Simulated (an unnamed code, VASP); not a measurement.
Ca2CuS2O2: VASP beside the unnamed code

INCAR

```
SYSTEM = Ca2CuS2O2
PREC = Accurate
ENCUT = 520
EDIFF = 1E-7
ISMEAR = -1
SIGMA = 0.05
LREAL = .False.
LASPH = .True.
NELM = 60
ALGO = Normal
ISIF = 2
LWAVE = .False.
LCHARG = .False.
GGA = PE
NBANDS = 36
```

KPOINTS

```
Automatic mesh
0
Gamma
  7 7 4
  0 0 0
```

POSCAR

```
Ca2CuS2O2
1.0
    3.8102966684      0.0000000000      0.0000000000
    0.0000000000      3.8102966684      0.0000000000
    0.0000000000      0.0000000000      7.6407926001
Cu Ca S O
1 2 2 2
Direct
    0.0000000000      0.0000000000      0.5000000000
    0.5000000000      0.5000000000      0.2918880000
    0.5000000000      0.5000000000      0.7081120000
    0.0000000000      0.0000000000      0.1383120000
    0.0000000000      0.0000000000      0.8616880000
    0.5000000000      0.0000000000      0.5000000000
    0.0000000000      0.5000000000      0.5000000000
```

File input.yaml:

```yaml
crystal:
  lattice:
    - [3.8102966684, 0.0, 0.0]
    - [0.0, 3.8102966684, 0.0]
    - [0.0, 0.0, 7.6407926001]
  atoms:
    - { symbol: Cu, position: [0.0, 0.0, 0.5] }
    - { symbol: Ca, position: [0.5, 0.5, 0.291888] }
    - { symbol: Ca, position: [0.5, 0.5, 0.708112] }
    - { symbol: S, position: [0.0, 0.0, 0.138312] }
    - { symbol: S, position: [0.0, 0.0, 0.861688] }
    - { symbol: O, position: [0.5, 0.0, 0.5] }
    - { symbol: O, position: [0.0, 0.5, 0.5] }
hamiltonian:
  xc: pbe
  pseudopotentials: { kind: paw }
kpoints:
  mp_grid: { grid: [7, 7, 4] }
scf:
  occupations: { method: fermi_dirac, width: 0.05 }
output:
  forces: true
  stress: true
  eigenvalues: true
```

Change from the starting cell: volume scaled by 0.96.

Alike in both runs: task single point; functional PBE; k mesh 7 × 7 × 4; occupations fermi-dirac, width 0.05 eV; no spin polarisation.

|  | VASP | unnamed code |
| --- | --- | --- |
| version | VASP 6.6.1 | unnamed code |
| potentials or method | VASP PAW PBE potentials, release 64 (Cu, Ca_sv, S, O) | unnamed-code PAW |
| plane-wave cutoff (eV) | 520 | 420 |
| valence electrons in the cell | 55 | 63 |

The unnamed code gave:

- gap on the k mesh at the Fermi level (eV): none
- pressure (GPa): 4.0
- largest component of the traceless stress (GPa): 0.30
- rms of the force components (eV/Å): 0.088

Question: Which values does VASP return?

Answer: gap on the k mesh at the Fermi level (eV): none; pressure (GPa): 4.3; largest component of the traceless stress (GPa): 0.76; rms of the force components (eV/Å): 0.050.

Atom by atom the forces differ by 0.039 eV/Å (rms over components). A gap of «none» marks a metal or a gap that the smearing closes. With one functional, cell and mesh, what is left measures potentials, basis and numerics. The two sets of potentials don't hold the same shells in valence.

Caveats: an odd number of electrons without spin polarisation forces a metal; a magnetic or distorted state may lie lower; the run has no spin polarisation; semilocal functionals often make such compounds metallic where correlation or magnetic order opens a gap, which also shifts bond lengths.

Cost of the runs:

- unnamed code: 2 s of wall time on 4 threads of an Intel Xeon 6975P-C (Granite Rapids), started by `dft run input.yaml --threads 4 --pin off --max-ram 10240MiB --backend cpu --events-out ev --progress --plain --runs-dir out`.

Each time is that of a single run on a host shared with other jobs, which can slow it. A run may also have computed things that aren't shown. The unnamed code was a development build. These times show the scale of the cost.
